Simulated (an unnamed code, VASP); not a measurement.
# AlAs in two plane-wave programs

Wanted: the spread between two codes on one cell, functional and k mesh. The cell is taken from a series of runs on this material, whose earlier steps may have relaxed, scaled, displaced or heated it; both programs get it as it stands.

Method: plane waves, with VASP 6.6.1 beside it; LDA, in the unnamed code.

## Step 1: The structure

It takes space group R3m (No. 160, trigonal). Conventional cell: a = 3.940 Å, b = 3.940 Å, c = 9.803 Å, α = 90.00°, β = 90.00°, γ = 120.00°. Al has 4 As at 2.42 to 2.44 Å nearest. As has 4 Al at 2.42 to 2.44 Å nearest. Farther neighbours are not listed.

Coordinates:

```
Al As
1.0
     0.02906    2.81535    2.81535
     2.81535    0.02906    2.81535
     2.81535    2.81535    0.02906
Al As
1 1
Direct
  0.99920 0.99920 0.99920
  0.75080 0.75080 0.75080
```

## Step 2: VASP: zone-centre phonons, LDA

Second derivatives magnify differences that forces hide, and they need a tight electronic threshold.

Lines of VASP's logs that name or quote its potential files are left out.

INCAR reads:

```
SYSTEM = AlAs
PREC = Accurate
ENCUT = 500
EDIFF = 1E-08
NELM = 120
ISMEAR = 0
SIGMA = 0.01
LREAL = .FALSE.
ALGO = Normal
GGA = CA
NBANDS = 10
LORBIT = 11
LWAVE = .FALSE.
LCHARG = .FALSE.
ISIF = 2
IBRION = 8
LEPSILON = .TRUE.
LASPH = .TRUE.
GGA_COMPAT = .FALSE.
EFERMI = MIDGAP
KPAR = 2
```

POSCAR reads:

```
AlAs
1.0
    0.0290595245      2.8153518710      2.8153518710
    2.8153518710      0.0290595245      2.8153518710
    2.8153518710      2.8153518710      0.0290595245
Al As
1 1
Direct
    0.9991995578      0.9991995578      0.9991995578
    0.7508004422      0.7508004422      0.7508004422
```

KPOINTS reads:

```
Automatic mesh
0
Gamma
12 12 12
0 0 0
```

Potentials, in the order of the species: Al and As (LDA family, release 64).

Launch:

```bash
mpirun -np 2 vasp_std
```

Numbers of over 12 decimals in the logs are rounded to 6 here.

What it wrote:

```text
[banner, memory and clock lines left out]
running    2 mpi-ranks, on    1 nodes
 distrk:  each k-point on    1 cores,    2 groups
 distr:  one band on    1 cores,    1 groups

 POSCAR found type information on POSCAR AlAs
 POSCAR found :  2 types and       2 ions
 LDA part: xc-table for (Slater(with rela. corr.)+CA(PZ))
 , standard interpolation
 POSCAR, INCAR and KPOINTS ok, starting setup
 FFT: planning ... GRIDC
 FFT: planning ... GRID_SOFT
 FFT: planning ... GRID
 WAVECAR not read
 entering main loop
       N       E                     dE             d eps       ncg     rms          rms(c)
DAV:   1     0.133740677999E+02    0.13374E+02   -0.30448E+03  3788   0.588E+02
DAV:   2    -0.989726560831E+01   -0.23271E+02   -0.22236E+02  4882   0.905E+01
DAV:   3    -0.108306777779E+02   -0.93341E+00   -0.93209E+00  4704   0.191E+01
DAV:   4    -0.108367966081E+02   -0.61188E-02   -0.61183E-02  4460   0.182E+00
DAV:   5    -0.108368689428E+02   -0.72335E-04   -0.72334E-04  4452   0.192E-01    0.347E+00
DAV:   6    -0.105731153312E+02    0.26375E+00   -0.42414E-01  4070   0.254E+00    0.196E+00
DAV:   7    -0.105130146947E+02    0.60101E-01   -0.19940E-01  4572   0.184E+00    0.671E-01
DAV:   8    -0.105095329519E+02    0.34817E-02   -0.13742E-02  4052   0.582E-01    0.895E-02
DAV:   9    -0.105094966130E+02    0.36339E-04   -0.72866E-04  4190   0.149E-01    0.403E-02
DAV:  10    -0.105095066307E+02   -0.10018E-04   -0.36989E-05  4186   0.330E-02    0.116E-02
DAV:  11    -0.105095079133E+02   -0.12827E-05   -0.25884E-06  4538   0.974E-03    0.672E-03
DAV:  12    -0.105095075463E+02    0.36706E-06   -0.14888E-06  4084   0.501E-03    0.101E-03
DAV:  13    -0.105095075514E+02   -0.50966E-08   -0.43850E-08  4386   0.141E-03
   1 F= -.10509508E+02 E0= -.10509508E+02  d E =0.000000E+00
 Linear response reoptimize wavefunctions to high precision
DAV:   1    -0.105095075509E+02    0.44827E-09   -0.20619E-09  4156   0.245E-04
DAV:   2    -0.105095075509E+02   -0.23761E-10   -0.64326E-11  2062   0.570E-05
 Linear response G [H, r] |phi>, progress :
  Direction:   1
       N       E                     dE             d eps       ncg     rms
RMM:   1    -0.418342421117E+02   -0.41834E+02    0.54459E+01  9675   0.441E+01
RMM:   2    -0.331962596094E+02    0.86380E+01   -0.26806E+00  6244   0.112E+01
RMM:   3    -0.332686455753E+02   -0.72386E-01    0.33639E-02  6334   0.151E+00
RMM:   4    -0.332770171828E+02   -0.83716E-02    0.14143E-02  6720   0.232E-01
RMM:   5    -0.332784446538E+02   -0.14275E-02    0.10991E-03  6665   0.392E-02
RMM:   6    -0.332785444525E+02   -0.99799E-04    0.14178E-04  6951   0.771E-03
RMM:   7    -0.332785579667E+02   -0.13514E-04    0.87258E-06  6931   0.166E-03
RMM:   8    -0.332785585811E+02   -0.61443E-06    0.44159E-06  6914   0.515E-04
RMM:   9    -0.332785604616E+02   -0.18805E-05   -0.14130E-05  5651   0.280E-04
RMM:  10    -0.332785593581E+02    0.11035E-05    0.33170E-06  4498   0.240E-04
RMM:  11    -0.332785593277E+02    0.30374E-07   -0.38941E-06  3872   0.237E-04
RMM:  12    -0.332785592670E+02    0.60645E-07    0.15317E-08  3300   0.237E-04
RMM:  13    -0.332785590875E+02    0.17952E-06   -0.27446E-06  2680   0.236E-04
 Linear response G [H, r] |phi>, progress :
  Direction:   2
       N       E                     dE             d eps       ncg     rms
RMM:   1    -0.467295140056E+02   -0.46730E+02   -0.23144E+01  9763   0.430E+01
RMM:   2    -0.376824150781E+02    0.90471E+01   -0.21533E+00  6245   0.108E+01
RMM:   3    -0.377676259375E+02   -0.85211E-01    0.49860E-02  6399   0.142E+00
RMM:   4    -0.377762470172E+02   -0.86211E-02    0.14659E-02  6814   0.219E-01
RMM:   5    -0.377777050737E+02   -0.14581E-02    0.11371E-03  6748   0.375E-02
RMM:   6    -0.377778071808E+02   -0.10211E-03    0.15125E-04  6999   0.733E-03
RMM:   7    -0.377778212492E+02   -0.14068E-04    0.13951E-05  6976   0.160E-03
RMM:   8    -0.377778224340E+02   -0.11848E-05   -0.10056E-05  7123   0.513E-04
RMM:   9    -0.377778226716E+02   -0.23752E-06   -0.17307E-06  5603   0.292E-04
RMM:  10    -0.377778226701E+02    0.14860E-08    0.53284E-06  4399   0.257E-04
RMM:  11    -0.377778225070E+02    0.16303E-06    0.43103E-06  3894   0.255E-04
RMM:  12    -0.377778224877E+02    0.19340E-07    0.37602E-06  3330   0.255E-04
RMM:  13    -0.377778224979E+02   -0.10188E-07   -0.15413E-07  2639   0.255E-04
 Linear response G [H, r] |phi>, progress :
  Direction:   3
       N       E                     dE             d eps       ncg     rms
RMM:   1    -0.287544027155E+02   -0.28754E+02    0.15894E+02  9508   0.423E+01
RMM:   2    -0.255837112411E+02    0.31707E+01   -0.29067E+00  6248   0.102E+01
RMM:   3    -0.255909501703E+02   -0.72389E-02   -0.57711E-02  6297   0.141E+00
RMM:   4    -0.255914399577E+02   -0.48979E-03   -0.71043E-04  6744   0.219E-01
RMM:   5    -0.255914887434E+02   -0.48786E-04   -0.81009E-06  6765   0.370E-02
RMM:   6    -0.255914915692E+02   -0.28258E-05    0.29024E-06  7028   0.743E-03
RMM:   7    -0.255914919127E+02   -0.34350E-06    0.63804E-07  6994   0.160E-03
RMM:   8    -0.255914919387E+02   -0.26050E-07    0.18714E-06  6980   0.504E-04
RMM:   9    -0.255914919702E+02   -0.31470E-07    0.29236E-06  5785   0.269E-04
RMM:  10    -0.255914919780E+02   -0.78345E-08    0.26981E-06  4870   0.229E-04
RMM:  11    -0.255914919760E+02    0.20196E-08    0.29229E-06  4085   0.225E-04
[...]
RMM:   4    -0.728926436275E+00   -0.57150E-06   -0.21203E-06  6483   0.837E-03
RMM:   5    -0.728926449099E+00   -0.12824E-07   -0.63860E-08  6465   0.155E-03
RMM:   6    -0.728926449847E+00   -0.74713E-09   -0.10761E-09  6530   0.287E-04
 change of polarisation eV/A/(eV/A) component  3 :     0.131    -0.638     1.458
 dielectric tensor                  component  3 :     0.539    -2.629     7.004
 Linear response to external field, progress :
  Direction:   1
       N       E                     dE             d eps       ncg     rms          rms(c)
RMM:   1    -0.108653074256E+01   -0.10865E+01   -0.45913E+00 21945   0.316E+00
RMM:   2    -0.111073634083E+01   -0.24206E-01   -0.12041E-02 15629   0.569E-01    0.144E+00
RMM:   3    -0.105766658323E+01    0.53070E-01   -0.35144E-02 15646   0.821E-01    0.793E-01
RMM:   4    -0.108615429581E+01   -0.28488E-01   -0.34495E-02 15727   0.851E-01    0.143E-01
RMM:   5    -0.109785178109E+01   -0.11697E-01   -0.98272E-04 15953   0.188E-01    0.184E-02
RMM:   6    -0.109836396370E+01   -0.51218E-03   -0.25270E-05 16386   0.295E-02    0.107E-02
RMM:   7    -0.109870431980E+01   -0.34036E-03   -0.17033E-06 16231   0.810E-03    0.864E-04
RMM:   8    -0.109870792367E+01   -0.36039E-05   -0.21572E-08 17076   0.115E-03    0.371E-04
RMM:   9    -0.109871017513E+01   -0.22515E-05   -0.88945E-11 16953   0.273E-04    0.148E-04
RMM:  10    -0.109871070442E+01   -0.52929E-06    0.27740E-08 15049   0.109E-04    0.875E-06
 change of polarisation eV/A/(eV/A) component  1 :     2.043     0.393    -0.373
 dielectric tensor                  component  1 :     9.413     1.619    -1.536
 Linear response to external field, progress :
  Direction:   2
       N       E                     dE             d eps       ncg     rms          rms(c)
RMM:   1    -0.108633606942E+01   -0.10863E+01   -0.45894E+00 21945   0.316E+00
RMM:   2    -0.111073606581E+01   -0.24400E-01   -0.12069E-02 15626   0.570E-01    0.144E+00
RMM:   3    -0.105766602412E+01    0.53070E-01   -0.35156E-02 15649   0.821E-01    0.793E-01
RMM:   4    -0.108615414739E+01   -0.28488E-01   -0.34502E-02 15725   0.851E-01    0.143E-01
RMM:   5    -0.109785306609E+01   -0.11699E-01   -0.98312E-04 15949   0.188E-01    0.184E-02
RMM:   6    -0.109836391095E+01   -0.51084E-03   -0.25220E-05 16388   0.295E-02    0.107E-02
RMM:   7    -0.109870468592E+01   -0.34077E-03   -0.16610E-06 16232   0.810E-03    0.859E-04
RMM:   8    -0.109870816738E+01   -0.34815E-05   -0.27670E-08 17083   0.114E-03    0.372E-04
RMM:   9    -0.109871038951E+01   -0.22221E-05   -0.54490E-09 16940   0.273E-04    0.146E-04
RMM:  10    -0.109871092034E+01   -0.53083E-06   -0.16980E-08 14996   0.108E-04    0.873E-06
 change of polarisation eV/A/(eV/A) component  2 :     0.219     2.043    -0.199
 dielectric tensor                  component  2 :     0.903     9.413    -0.821
 Linear response to external field, progress :
  Direction:   3
       N       E                     dE             d eps       ncg     rms          rms(c)
RMM:   1    -0.108661229248E+01   -0.10866E+01   -0.45922E+00 21923   0.316E+00
RMM:   2    -0.111073552945E+01   -0.24123E-01   -0.12051E-02 15626   0.569E-01    0.144E+00
RMM:   3    -0.105766595673E+01    0.53070E-01   -0.35153E-02 15644   0.821E-01    0.793E-01
RMM:   4    -0.108615473449E+01   -0.28489E-01   -0.34506E-02 15725   0.851E-01    0.143E-01
RMM:   5    -0.109785275778E+01   -0.11698E-01   -0.98245E-04 15950   0.188E-01    0.184E-02
RMM:   6    -0.109836396851E+01   -0.51121E-03   -0.25857E-05 16389   0.295E-02    0.107E-02
RMM:   7    -0.109870451511E+01   -0.34055E-03   -0.16947E-06 16224   0.810E-03    0.864E-04
RMM:   8    -0.109870814051E+01   -0.36254E-05   -0.35670E-08 17095   0.115E-03    0.371E-04
RMM:   9    -0.109871037755E+01   -0.22370E-05    0.13119E-08 16923   0.273E-04    0.148E-04
RMM:  10    -0.109871090398E+01   -0.52643E-06    0.24802E-08 15026   0.109E-04    0.874E-06
 change of polarisation eV/A/(eV/A) component  3 :     0.392    -0.372     2.043
 dielectric tensor                  component  3 :     1.614    -1.531     9.413
 Linear response DOF=           2
 Linear response progress:
  Degree of freedom:   1/  2
       N       E                     dE             d eps       ncg     rms          rms(c)
RMM:   1    -0.707495252632E-02   -0.70750E-02    0.58848E-04 22561   0.542E-01
RMM:   2    -0.595105805598E-02    0.11239E-02   -0.44351E-04 14755   0.133E-01    0.503E-02
RMM:   3    -0.589773581876E-02    0.53322E-04   -0.18020E-05 15825   0.248E-02    0.304E-02
RMM:   4    -0.587123023172E-02    0.26506E-04   -0.86919E-06 15468   0.208E-02    0.236E-03
RMM:   5    -0.586373651650E-02    0.74937E-05   -0.12112E-07 16299   0.303E-03    0.665E-04
RMM:   6    -0.586106041592E-02    0.26761E-05    0.92519E-08 16252   0.843E-04    0.230E-04
RMM:   7    -0.586063246259E-02    0.42795E-06    0.95992E-08 16390   0.225E-04    0.473E-05
RMM:   8    -0.586059666786E-02    0.35795E-07    0.81318E-09 16595   0.435E-05    0.172E-05
RMM:   9    -0.586060472072E-02   -0.80529E-08    0.16716E-09 16804   0.174E-05    0.304E-06
 first order change of Fermi-energy   0.24292E+00
 force on displaced ion       1 direction 1 :  -9.823   0.051   0.051
 Born effective charge ion    1 direction 1 :   2.112   0.018   0.018
 Linear response progress:
  Degree of freedom:   2/  2
       N       E                     dE             d eps       ncg     rms          rms(c)
RMM:   1    -0.460291885351E-01   -0.46029E-01    0.84798E-02 21973   0.118E+00
RMM:   2    -0.461468791962E-01   -0.11769E-03   -0.83906E-04 15198   0.200E-01    0.893E-02
RMM:   3    -0.463041825575E-01   -0.15730E-03   -0.64320E-05 15709   0.447E-02    0.504E-02
RMM:   4    -0.466863240287E-01   -0.38214E-03   -0.56153E-05 15425   0.396E-02    0.656E-03
RMM:   5    -0.466815863791E-01    0.47376E-05   -0.37468E-07 16139   0.791E-03    0.224E-03
RMM:   6    -0.466767734105E-01    0.48130E-05    0.35872E-08 16615   0.113E-03    0.132E-03
RMM:   7    -0.466738657462E-01    0.29077E-05    0.59645E-08 16477   0.360E-04    0.207E-04
RMM:   8    -0.466736846007E-01    0.18115E-06    0.11816E-08 16921   0.864E-05    0.177E-05
RMM:   9    -0.466736810892E-01    0.35115E-08   -0.12266E-08 17015   0.260E-05    0.603E-06
 first order change of Fermi-energy  -0.24260E+00
 force on displaced ion       2 direction 1 :  -9.828   0.051   0.051
 Born effective charge ion    2 direction 1 :  -2.118  -0.018  -0.018
 Born effective charges drift removed
 Linear response finished
```

Parts of OUTCAR (step 2):

```text
ion  position               nearest neighbor table
   1  0.999  0.999  0.999-   2 2.42   2 2.42   2 2.42   2 2.44
   2  0.751  0.751  0.751-   1 2.42   1 2.42   1 2.42   1 2.44

  LATTYP: Found a trigonal (rhomboedric) cell.
 ALAT       =     3.9816148446
 COS(alpha) =     0.5102946257

 Subroutine GETGRP returns: Found  6 space group operations
 (whereof  6 operations were pure point group operations)

The static configuration has the point symmetry C_3v.

 Found    189 irreducible k-points:

   k-points           NKPTS =    189   k-points in BZ     NKDIM =    189   number of bands    NBANDS=     10

   dimension x,y,z NGX =    30 NGY =   30 NGZ =   30
   dimension x,y,z NGXF=    60 NGYF=   60 NGZF=   60

   ENCUT  =  500.0 eV  36.75 Ry    6.06 a.u.   7.26  7.26  7.26*2*pi/ulx,y,z

   NELECT =       8.0000    total number of electrons

 k-points in reciprocal lattice and weights: Automatic mesh
   0.00000000  0.00000000  0.00000000       0.001
   0.08333333  0.00000000  0.00000000       0.003
   0.16666667  0.00000000  0.00000000       0.003
   0.25000000  0.00000000  0.00000000       0.003
   0.33333333  0.00000000  0.00000000       0.003
   0.41666667  0.00000000  0.00000000       0.003
   0.50000000  0.00000000  0.00000000       0.002
   0.08333333  0.08333333  0.00000000       0.003
   0.16666667  0.08333333 -0.00000000       0.007
[...]
-0.41666667  0.50000000  0.41666667       0.003
   0.50000000  0.50000000  0.50000000       0.001

 average (electrostatic) potential at core
       1 -74.0579       2 -52.7199

  Total        0.4174938      0.4174938      0.4174938     -0.1573298     -0.1573298     -0.1573298
  in kB       15.2233052     15.2233052     15.2233052     -5.7368037     -5.7368037     -5.7368037
  external PRESSURE =      15.2233052 kB  Pullay stress =       0.0000000 kB

  energy-cutoff  :      500.00
  volume of cell :       43.94
      direct lattice vectors                 reciprocal lattice vectors
     0.029059524  2.815351871  2.815351871    -0.180371311  0.178528573  0.178528573
     2.815351871  0.029059524  2.815351871     0.178528573 -0.180371311  0.178528573
     2.815351871  2.815351871  0.029059524     0.178528573  0.178528573 -0.180371311

 POSITION                                       TOTAL-FORCE (eV/Angst)
 -----------------------------------------------------------------------------------
      5.65523      5.65523      5.65523        -0.001507     -0.001507     -0.001507
      4.24935      4.24935      4.24935         0.001507      0.001507      0.001507
 -----------------------------------------------------------------------------------
    total drift:                               -0.000036     -0.000036     -0.000036

 MACROSCOPIC STATIC DIELECTRIC TENSOR (including local field effects in DFT)
 ------------------------------------------------------
           9.412601     0.041585     0.041585
           0.041585     9.412601     0.041585
           0.041585     0.041585     9.412601
 ------------------------------------------------------

 PIEZOELECTRIC TENSOR (including local field effects)  for field in x, y, z        (C/m^2)
          XX          YY          ZZ          XY          YZ          ZX
  --------------------------------------------------------------------------------
  x    -0.01135     0.01328     0.01328     0.00453     0.65591     0.00453
  y     0.01328    -0.01135     0.01328     0.00453     0.00453     0.65591
  z     0.01328     0.01328    -0.01135     0.65591     0.00453     0.00453

 BORN EFFECTIVE CHARGES (including local field effects) (in |e|, cummulative output)
 ---------------------------------------------------------------------------------
 ion    1
    1     2.11526     0.01846     0.01846
    2     0.01846     2.11526     0.01846
    3     0.01846     0.01846     2.11526
 ion    2
    1    -2.11526    -0.01846    -0.01846
    2    -0.01846    -2.11526    -0.01846
    3    -0.01846    -0.01846    -2.11526

 Eigenvectors and eigenvalues of the dynamical matrix
 ----------------------------------------------------

   1 f  =   11.030247 THz    69.305084 2PiTHz  367.929424 cm-1    45.617414 meV
             X         Y         Z           dx          dy          dz
      5.655233  5.655233  5.655233    -0.235042   -0.453558    0.688600
      4.249353  4.249353  4.249353     0.141085    0.272250   -0.413335

   2 f  =   11.030247 THz    69.305084 2PiTHz  367.929424 cm-1    45.617414 meV
             X         Y         Z           dx          dy          dz
      5.655233  5.655233  5.655233    -0.659425    0.533265    0.126160
      4.249353  4.249353  4.249353     0.395823   -0.320094   -0.075728

   3 f  =   10.945148 THz    68.770395 2PiTHz  365.090849 cm-1    45.265476 meV
             X         Y         Z           dx          dy          dz
      5.655233  5.655233  5.655233     0.495025    0.495025    0.495025
      4.249353  4.249353  4.249353    -0.297126   -0.297126   -0.297126

   4 f/i=    0.000987 THz     0.006199 2PiTHz    0.032908 cm-1     0.004080 meV
             X         Y         Z           dx          dy          dz
      5.655233  5.655233  5.655233     0.297126    0.297126    0.297126
      4.249353  4.249353  4.249353     0.495025    0.495025    0.495025

   5 f/i=    0.001242 THz     0.007804 2PiTHz    0.041431 cm-1     0.005137 meV
             X         Y         Z           dx          dy          dz
      5.655233  5.655233  5.655233    -0.397047    0.317690    0.079358
      4.249353  4.249353  4.249353    -0.661465    0.529258    0.132207

   6 f/i=    0.001242 THz     0.007804 2PiTHz    0.041431 cm-1     0.005137 meV
             X         Y         Z           dx          dy          dz
      5.655233  5.655233  5.655233     0.137601    0.275052   -0.412653
      4.249353  4.249353  4.249353     0.229238    0.458227   -0.687465

 MACROSCOPIC STATIC DIELECTRIC TENSOR IONIC CONTRIBUTION
 ------------------------------------------------------
           1.876045     0.042775     0.042775
           0.042775     1.876045     0.042775
           0.042775     0.042775     1.876045
 ------------------------------------------------------

 ELASTIC MODULI CONTR FROM IONIC RELAXATION (kBar)
 Direction    XX          YY          ZZ          XY          YZ          ZX
 --------------------------------------------------------------------------------
 XX          -0.7372     -0.5815     -0.5815      4.9683     11.8339      5.2140
 YY          -0.5815     -0.7372     -0.5815      5.2140      4.9683     11.8339
 ZZ          -0.5815     -0.5815     -0.7372     11.8339      5.2140      4.9683
 XY           4.9683      5.2140     11.8339   -279.8980     12.4014     12.4014
 YZ          11.8339      4.9683      5.2140     12.4014   -279.8980     12.4014
 ZX           5.2140     11.8339      4.9683     12.4014     12.4014   -279.8980
 --------------------------------------------------------------------------------

 PIEZOELECTRIC TENSOR IONIC CONTR  for field in x, y, z        (C/m^2)
          XX          YY          ZZ          XY          YZ          ZX
  --------------------------------------------------------------------------------
  x     0.02975     0.01385     0.01385     0.02016    -0.68085    -0.00493
  y     0.01385     0.02975     0.01385    -0.00493     0.02016    -0.68085
  z     0.01385     0.01385     0.02975    -0.68085    -0.00493     0.02016
```

The gap is read on the k-mesh alone, so it is an upper bound where the band edges lie off the mesh. Energies printed during the response cycles are not total energies of the cell. The dielectric response converges more slowly with the mesh than energies do, so tensor and charges may still move on a finer one.

(Part 1 of 2 ends here.)

[Lines on the potential files, build, host, timing and source positions are cut from VASP's logs without a mark.]

[Logs are printed without paths, hosts, clocks, repeated set-up lines and the standing remarks that a program may print on its own settings, such as how far it seeks lower states.]

[Hosts, paths, dates, database ids (printed as entryN), source tags and the programs' standing remarks are cut or masked in the printed files.]

[VASP runs that did not converge can be left out without a line of their own.]
